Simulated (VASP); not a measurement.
# NaSi15C15 (a cell with a defect) in VASP: electric field gradients with PBE

Aim: the electric field gradients of NaSi15C15 (a cell with a defect) with PBE.

Everything below comes from runs of VASP 6.6.1. Logs are shortened: lines on timing, memory, paths and dates and some standing lists are left out, and cuts for length are marked.

## 1. The cell of the first run

The cell holds a defect, 31 atoms: a = 7.586 Å, b = 7.586 Å, c = 7.586 Å, α = 109.47°, β = 109.47°, γ = 109.47°.

## 2. Electric field gradients, PBE, collinear spin

File INCAR:

```
SYSTEM = NaSi15C15
  PREC = Accurate
  ENCUT = 520
  EDIFF = 1E-8
  ISMEAR = -1
  SIGMA = 0.01
  LREAL = .FALSE.
  LASPH = .TRUE.
  NELM = 200
  ALGO = Normal
  ISIF = 2
  LWAVE = .FALSE.
  LCHARG = .FALSE.
  ISPIN = 2
  MAGMOM = 0 0 0 0 0 0 0 0 0 0 0 0 0 0 0 0.02 0.03 -0.03 0.03 0.04 0.35 0.35 0.04 0.04 -0.3 0.04 0 -0.02 -0.02 0.01 0.01
  LORBIT = 11
  NUPDOWN = 1.0
  GGA = PE
  LEFG = .TRUE.
  NELECT = 125.0
  NBANDS = 88
  GGA_COMPAT = .FALSE.
  KPAR = 2
  NCORE = 2
```

File KPOINTS:

```
Automatic mesh
0
Gamma
  2 2 2
  0.5 0.5 0.5
```

File POSCAR:

```
NaSi15C15
1.0
   -4.3797049987      4.3797049987     -4.3797049987
    4.3797049987      4.3797049987      4.3797049987
    4.3797049987     -4.3797049987     -4.3797049987
Si Na C
15 1 15
Direct
   -0.0047976889     -0.0051883618      0.7352288680
   -0.0015429877      0.2498590081      0.5008272656
   -0.0015379423      0.4998837836      0.2508028138
   -0.0048140128      0.7343196550     -0.0042521322
    0.2509240224     -0.0026890676      0.5022986679
    0.2509272848      0.5013632782     -0.0017388595
    0.2513458227      0.7498075931      0.7507561104
    0.5005804942     -0.0041474081      0.2513406176
    0.5005881110      0.2504017852     -0.0032007557
    0.5028916507      0.5023912975      0.7538598385
    0.5028908288      0.7529217116      0.5033359565
    0.7356285139     -0.0063748963     -0.0054217633
    0.7497056204      0.2500890850      0.7496639283
    0.7546560562      0.5039127671      0.5048575502
    0.7497021520      0.7487123825      0.2510281786
    0.2017183797      0.2010270596      0.2019858213
   -0.0006180602      0.2494536933      0.7547480255
    0.0042687424      0.5010959128      0.5020396954
   -0.0006158973      0.7537974466      0.2503991152
    0.2499515422     -0.0021270566      0.7551544814
    0.2522345893      0.2504159783      0.5393600365
    0.2522409783      0.5384015628      0.2513634598
    0.2499480893      0.7542074622     -0.0011811899
    0.5019836593      0.0027568554      0.5024565142
    0.5426052959      0.2509853131      0.2519275942
    0.5019805105      0.5015105261      0.0036939588
    0.4998718484      0.7473765248      0.7483208854
    0.7550708253     -0.0016022001      0.2504171524
    0.7550738679      0.2494683992     -0.0006567725
    0.7483889664      0.4991457501      0.7487258400
    0.7483951387      0.7477879185      0.5000986803
```

Potentials or basis: VASP PAW PBE potentials, release 64 (Si, Na_pv, C).

The run is started by

```console
$ cat potpaw_PBE.64/Si/POTCAR potpaw_PBE.64/Na_pv/POTCAR potpaw_PBE.64/C/POTCAR > POTCAR
$ mpirun -np 4 vasp_std > vasp.out
```

OUTCAR:

```text
SYSTEM = NaSi15C15
   PREC = Accurate
   ENCUT = 520
   EDIFF = 1E-8
   ISMEAR = -1
   LREAL = .FALSE.
   LASPH = .TRUE.
   NELM = 200
   ISIF = 2
   ISPIN = 2
   LORBIT = 11
   NUPDOWN = 1.0
   GGA = PE
   NELECT = 125.0

 ion  position               nearest neighbor table
   1  0.995  0.995  0.735-  31 1.85  17 1.88  20 1.88  16 2.90  15 3.00   5 3.03   2 3.03  14 3.04
                            11 3.05  13 3.10   7 3.11   9 3.13   6 3.14
   2  0.998  0.250  0.501-  21 1.85  28 1.89  18 1.89  17 1.92   1 3.03   6 3.08  13 3.08  14 3.08
                             8 3.08   7 3.10   3 3.10  15 3.10  10 3.12   5 3.13  12 3.14
   3  0.998  0.500  0.251-  22 1.85  29 1.89  18 1.89  19 1.92   4 3.03   5 3.08  15 3.08  14 3.08
                             9 3.08   7 3.10   2 3.10  13 3.10  11 3.12   6 3.13  12 3.14
   4  0.995  0.734  0.996-  30 1.85  19 1.88  23 1.88  16 2.90  13 3.00   6 3.03   3 3.03  14 3.04
                            10 3.05  15 3.10   7 3.11   8 3.13   5 3.14
   5  0.251  0.997  0.502-  21 1.84  19 1.89  24 1.89  20 1.92   1 3.03   9 3.06   7 3.07  11 3.07
                             3 3.08  13 3.09   8 3.10  15 3.10   2 3.13  10 3.13   4 3.14
   6  0.251  0.501  0.998-  22 1.84  17 1.89  26 1.89  23 1.92   4 3.03   8 3.06   7 3.07  10 3.07
                             2 3.08  15 3.09   9 3.10  13 3.10   3 3.13  11 3.13   1 3.14
   7  0.251  0.750  0.751-  23 1.87  20 1.87  18 1.88  27 1.90  12 3.00   6 3.07   5 3.07  14 3.08
                            10 3.09  11 3.09   2 3.10   3 3.10   8 3.10   9 3.10   1 3.11   4 3.11
   8  0.501  0.996  0.251-  25 1.85  24 1.88  23 1.88  28 1.93  12 3.05   6 3.06  11 3.07  15 3.07
                             2 3.08  13 3.09   7 3.10   5 3.10   4 3.13  14 3.15
   9  0.501  0.250  0.997-  25 1.85  26 1.88  20 1.88  29 1.93  12 3.05   5 3.06  10 3.07  13 3.07
                             3 3.08  15 3.09   7 3.10   6 3.10   1 3.13  14 3.15
  10  0.503  0.502  0.754-  21 1.83  27 1.88  30 1.88  26 1.90  12 3.04   4 3.05   9 3.07   6 3.07
                            15 3.08   7 3.09  13 3.09  14 3.10  11 3.10   2 3.12   5 3.13
  11  0.503  0.753  0.503-  22 1.83  27 1.88  31 1.88  24 1.90  12 3.04   1 3.05   8 3.07   5 3.07
                            13 3.08   7 3.09  15 3.09  14 3.10  10 3.10   3 3.12   6 3.13
  12  0.736  0.994  0.995-  27 1.84  28 1.88  29 1.88  16 2.90   7 3.00  10 3.04  11 3.04   8 3.05
                             9 3.05  15 3.11  13 3.11   2 3.14   3 3.14
  13  0.750  0.250  0.750-  24 1.88  29 1.88  17 1.88  30 1.90   4 3.00   9 3.07  11 3.08   2 3.08
                             8 3.09  14 3.09   5 3.09  10 3.09   1 3.10   3 3.10   6 3.10  12 3.11
  14  0.755  0.504  0.505-  25 1.84  30 1.88  31 1.88  18 1.91   4 3.04   1 3.04   7 3.08   2 3.08
                             3 3.08  15 3.09  13 3.09  10 3.10  11 3.10   9 3.15   8 3.15
  15  0.750  0.749  0.251-  26 1.88  28 1.88  19 1.88  31 1.90   1 3.00   8 3.07  10 3.08   3 3.08
                             9 3.09  14 3.09   6 3.09  11 3.09   4 3.10   2 3.10   5 3.10  12 3.11
  16  0.202  0.201  0.202-  21 2.33  22 2.33  25 2.36  12 2.90   4 2.90   1 2.90
  17  0.999  0.249  0.755-   1 1.88  13 1.88   6 1.89   2 1.92
  18  0.004  0.501  0.502-   7 1.88   2 1.89   3 1.89  14 1.91
  19  0.999  0.754  0.250-   4 1.88  15 1.88   5 1.89   3 1.92
  20  0.250  0.998  0.755-   7 1.87   1 1.88   9 1.88   5 1.92
  21  0.252  0.250  0.539-  10 1.83   5 1.84   2 1.85  16 2.33
  22  0.252  0.538  0.251-  11 1.83   6 1.84   3 1.85  16 2.33
  23  0.250  0.754  0.999-   7 1.87   4 1.88   8 1.88   6 1.92
  24  0.502  0.003  0.502-  13 1.88   8 1.88   5 1.89  11 1.90
  25  0.543  0.251  0.252-  14 1.84   9 1.85   8 1.85  16 2.36
  26  0.502  0.502  0.004-  15 1.88   9 1.88   6 1.89  10 1.90
  27  0.500  0.747  0.748-  12 1.84  10 1.88  11 1.88   7 1.90
  28  0.755  0.998  0.250-  15 1.88  12 1.88   2 1.89   8 1.93
  29  0.755  0.249  0.999-  13 1.88  12 1.88   3 1.89   9 1.93
  30  0.748  0.499  0.749-   4 1.85  14 1.88  10 1.88  13 1.90
  31  0.748  0.748  0.500-   1 1.85  14 1.88  11 1.88  15 1.90

  LATTYP: Found a body centered cubic cell.
 ALAT       =     8.7594099974

  Lattice vectors:

 A1 = (  -4.3797049987,   4.3797049987,  -4.3797049987)
 A2 = (   4.3797049987,   4.3797049987,   4.3797049987)
 A3 = (   4.3797049987,  -4.3797049987,  -4.3797049987)

Analysis of symmetry for initial positions (statically):
=====================================================================
 Subroutine PRICEL returns:
 Original cell was already a primitive cell.

 Routine SETGRP: Setting up the symmetry group for a
 body centered cubic supercell.

 Subroutine GETGRP returns: Found  1 space group operations
 (whereof  1 operations were pure point group operations)
 out of a pool of 48 trial point group operations.

The static configuration has the point symmetry C_1 .

Analysis of symmetry for dynamics (positions and initial velocities):
=====================================================================
 Subroutine PRICEL returns:
 Original cell was already a primitive cell.

 Routine SETGRP: Setting up the symmetry group for a
 body centered cubic supercell.

 Subroutine GETGRP returns: Found  1 space group operations
 (whereof  1 operations were pure point group operations)
[... 204 lines left out ...]
 fundamental gap:      0.4798926369
 Fermi energy:         7.6514567775

 spin component 1

 k-point     1 :       0.2500    0.2500    0.2500
  band No.  band energies     occupation
      1     -15.1224      1.00000
      2     -15.1141      1.00000
      3     -15.0662      1.00000
      4      -6.7526      1.00000
      5      -6.7163      1.00000
      6      -6.6203      1.00000
[... 297 lines left out ...]
     73      12.7381      0.00000
     74      12.8043      0.00000
 Fermi energy:         7.6444619743

 spin component 2

 k-point     1 :       0.2500    0.2500    0.2500
  band No.  band energies     occupation
      1     -15.1134      1.00000
      2     -15.0788      1.00000
      3     -15.0538      1.00000
      4      -6.7205      1.00000
      5      -6.6742      1.00000
      6      -6.5995      1.00000
[... 297 lines left out ...]
     73      12.7531      0.00000
     74      12.8307      0.00000
 [bands above 74 left out]

------------------------ aborting loop because EDIFF is reached ----------------------------------------

  FORCE on cell =-STRESS in cart. coord.  units (eV):
  Direction    XX          YY          ZZ          XY          YZ          ZX
  --------------------------------------------------------------------------------------
  -------------------------------------------------------------------------------------
  Total      -13.9747850    -12.4526895    -12.4571830      2.9713533     -1.6224375     -2.9746445
  in kB      -66.6286707    -59.3716574    -59.3930815     14.1667524     -7.7354218    -14.1824444
  external PRESSURE =     -61.7978032 kB  Pullay stress =       0.0000000 kB

 VOLUME and BASIS-vectors are now :
 -----------------------------------------------------------------------------
  energy-cutoff  :      520.00
  volume of cell :      336.04
      direct lattice vectors                 reciprocal lattice vectors
    -4.379704999  4.379704999 -4.379704999     0.000000000  0.114162940 -0.114162940
     4.379704999  4.379704999  4.379704999     0.114162940  0.114162940  0.000000000
     4.379704999 -4.379704999 -4.379704999     0.114162940  0.000000000 -0.114162940

 POSITION                                       TOTAL-FORCE (eV/Angst)
 -----------------------------------------------------------------------------------
      3.21837      5.49559     -3.22180        -0.084697      0.024425      0.087175
     -1.08516      3.27378     -5.47211         0.119062      0.008055      0.004404
     -1.08518      5.46387     -3.28207         0.118612     -0.004743     -0.008274
      3.21856      3.21364     -5.50360        -0.085761     -0.087704     -0.025897
      5.46887      3.26698      1.06903        -0.068997      0.024253     -0.054054
      5.46893     -1.07728     -3.27525        -0.069611      0.053129     -0.024341
[... 23 lines left out ...]
      2.18759      2.18464     -4.37081         0.055980      0.032369     -0.013692
      2.18763      4.36256     -2.19294         0.055261      0.013435     -0.031625
 -----------------------------------------------------------------------------------
    total drift:                                0.000104      0.000046     -0.000211

  FREE ENERGIE OF THE ION-ELECTRON SYSTEM (eV)
  ---------------------------------------------------
  free  energy   TOTEN  =      -236.5231868594 eV

  energy  without entropy=     -236.5231868594  energy(sigma->0) =     -236.52318686

 Electric field gradients (V/A^2)
---------------------------------------------------------------------
 ion       V_xx      V_yy      V_zz      V_xy      V_xz      V_yz
---------------------------------------------------------------------
   1      -0.857     1.554    -0.696   -40.709   -29.256    39.535
   2       4.034     5.354    -9.388    -6.933    -9.709     9.124
   3       4.032    -9.386     5.354     9.699     6.924     9.118
   4      -0.856    -0.692     1.548    29.202    40.675    39.490
   5      -9.282     5.114     4.168    -9.280   -10.039     4.577
   6      -9.281     4.168     5.113    10.036     9.268     4.559
[... 23 lines left out ...]
  30       0.874     0.658    -1.532     3.966     1.084     1.098
  31       0.873    -1.530     0.658    -1.086    -3.967     1.100
---------------------------------------------------------------------

 Electric field gradients after diagonalization (V/A^2)
 (convention: |V_zz| > |V_xx| > |V_yy|)
----------------------------------------------------------------------
 ion       V_xx      V_yy      V_zz     asymmetry (V_yy - V_xx)/ V_zz
----------------------------------------------------------------------
   1     -43.337   -29.997    73.335       0.182
   2     -15.875    -2.215    18.091       0.755
   3     -15.867    -2.208    18.075       0.756
   4     -43.306   -29.941    73.247       0.182
   5      16.467     0.092   -16.559       0.989
   6      16.444     0.110   -16.554       0.987
[... 23 lines left out ...]
  30      -3.202    -1.891     5.093       0.258
  31      -3.204    -1.890     5.094       0.258
----------------------------------------------------------------------

           NMR quadrupolar parameters

 Cq : quadrupolar parameter    Cq=e*Q*V_zz/h
 eta: asymmetry parameters     (V_yy - V_xx)/ V_zz
 Q  : nuclear electric quadrupole moment in mb (millibarn)
----------------------------------------------------------------------
 ion       Cq(MHz)       eta       Q (mb)
----------------------------------------------------------------------
   1       0.177       0.182       1.000
   2       0.044       0.755       1.000
   3       0.044       0.756       1.000
   4       0.177       0.182       1.000
   5      -0.040       0.989       1.000
   6      -0.040       0.987       1.000
[... 23 lines left out ...]
  30       0.012       0.258       1.000
  31       0.012       0.258       1.000
----------------------------------------------------------------------

 total charge

# of ion       s       p       d       tot
------------------------------------------
    1        0.728   0.897   0.000   1.625
    2        0.702   0.954   0.000   1.656
    3        0.702   0.954   0.000   1.656
    4        0.728   0.897   0.000   1.625
    5        0.702   0.955   0.000   1.657
    6        0.702   0.955   0.000   1.657
[... 23 lines left out ...]
   30        0.840   1.696   0.000   2.536
   31        0.840   1.696   0.000   2.536
--------------------------------------------------
tot         23.416  45.140   0.000  68.556

 magnetization (x)

# of ion       s       p       d       tot
------------------------------------------
    1        0.000   0.005   0.000   0.005
    2       -0.002  -0.005   0.000  -0.007
    3       -0.002  -0.005   0.000  -0.007
    4        0.000   0.005   0.000   0.005
    5       -0.002  -0.005   0.000  -0.007
    6       -0.002  -0.005   0.000  -0.007
[... 23 lines left out ...]
   30        0.001   0.005   0.000   0.006
   31        0.001   0.005   0.000   0.006
--------------------------------------------------
tot          0.033   0.469   0.000   0.501
```

It took 2.1 min on 4 MPI ranks of Intel Xeon Platinum 8375C at 2.90GHz (Ice Lake), shared host; peak memory 0.41 GiB.

Results:

| Item | Value |
| --- | --- |
| Free energy | -236.5232 eV |
| Largest force | 0.291 eV/Å |
| Net moment | 1.00 μB per cell |
| Site moments | Si +0.01, -0.01, +0.00 (each value once); Na +0.01; C +0.03, -0.02, +0.30, -0.26, +0.00, +0.01 (each value once) μB |
| Largest electric field gradient by atom | Si +73.3, +18.1, +73.2, -16.6, -8.8, +18.4, -15.0, +71.3, -10.0, -14.1 (each value once); Na -11.4; C +10.2, -3.0, +10.3, +39.0, +48.3, +5.3, +10.5, +5.1 (each value once) V/Å² |
| Valence electrons inside the program's atomic spheres | Si 1.62, 1.66, 1.67 (each value once); Na 6.12; C 2.51, 2.48, 2.52, 2.46, 2.54, 2.50 (each value once) |

Forces in eV/Å, atoms in the order of the input:
```
Si  -0.085  0.024  0.087
Si   0.119  0.008  0.004
Si   0.119 -0.005 -0.008
Si  -0.086 -0.088 -0.026
Si  -0.069  0.024 -0.054
Si  -0.070  0.053 -0.024
Si  -0.104 -0.042  0.042
Si   0.031  0.150 -0.059
Si   0.031  0.059 -0.150
Si   0.033  0.007 -0.084
Si   0.033  0.085 -0.008
Si   0.109 -0.063  0.064
Si  -0.042 -0.004 -0.084
Si  -0.180  0.068 -0.068
Si  -0.042  0.084  0.004
Na   0.011  0.046 -0.046
C    0.042 -0.045  0.006
C    0.081 -0.001  0.001
C    0.042 -0.005  0.046
C    0.055 -0.041  0.035
C   -0.111  0.042  0.100
C   -0.111 -0.099 -0.042
C    0.056 -0.035  0.042
C    0.021 -0.029  0.005
C    0.167 -0.169  0.169
C    0.021 -0.005  0.029
C    0.036 -0.010  0.010
C   -0.110 -0.027  0.029
C   -0.110 -0.029  0.027
C    0.056  0.032 -0.014
C    0.055  0.013 -0.032
```

Electric field gradients, principal values (V/Å²):
```
 atom    least   middle  greatest (by size)
 1 Si  -29.997  -43.337              73.335
 2 Si   -2.215  -15.875              18.091
 3 Si   -2.208  -15.867              18.075
 4 Si  -29.941  -43.306              73.247
 5 Si    0.092   16.467             -16.559
 6 Si    0.110   16.444             -16.554
 7 Si    0.041    8.788              -8.829
 8 Si   -3.913  -14.523              18.436
 9 Si   -3.902  -14.528              18.430
10 Si    5.376    9.653             -15.030
11 Si    5.387    9.643             -15.029
12 Si  -27.651  -43.657              71.308
13 Si    3.070    6.955             -10.025
14 Si    2.224   11.911             -14.135
15 Si    3.068    6.965             -10.033
16 Na    0.546   10.867             -11.413
 17 C   -2.947   -7.251              10.198
 18 C    0.150    2.840              -2.991
 19 C   -2.950   -7.247              10.197
 20 C   -2.874   -7.442              10.316
 21 C  -18.345  -20.678              39.023
 22 C  -18.345  -20.680              39.025
 23 C   -2.877   -7.442              10.319
 24 C    0.891    2.061              -2.952
 25 C  -23.174  -25.114              48.289
 26 C    0.891    2.061              -2.951
 27 C   -1.427   -3.868               5.296
 28 C   -3.027   -7.509              10.535
 29 C   -3.026   -7.512              10.539
 30 C   -1.891   -3.202               5.093
 31 C   -1.890   -3.204               5.094
```

Caveat: the k points lie up to 0.51 Å⁻¹ apart; the cell carries a net charge on a neutralising background, which shifts energy and pressure; the cell is charged against a uniform background, so pressure and absolute levels hang on convention; without QUAD_EFG the Cq values of the log hold for a quadrupole moment of 1 mb, not for the nuclei; the total moment is fixed, so each spin has its own Fermi level and the state may be an excited one.
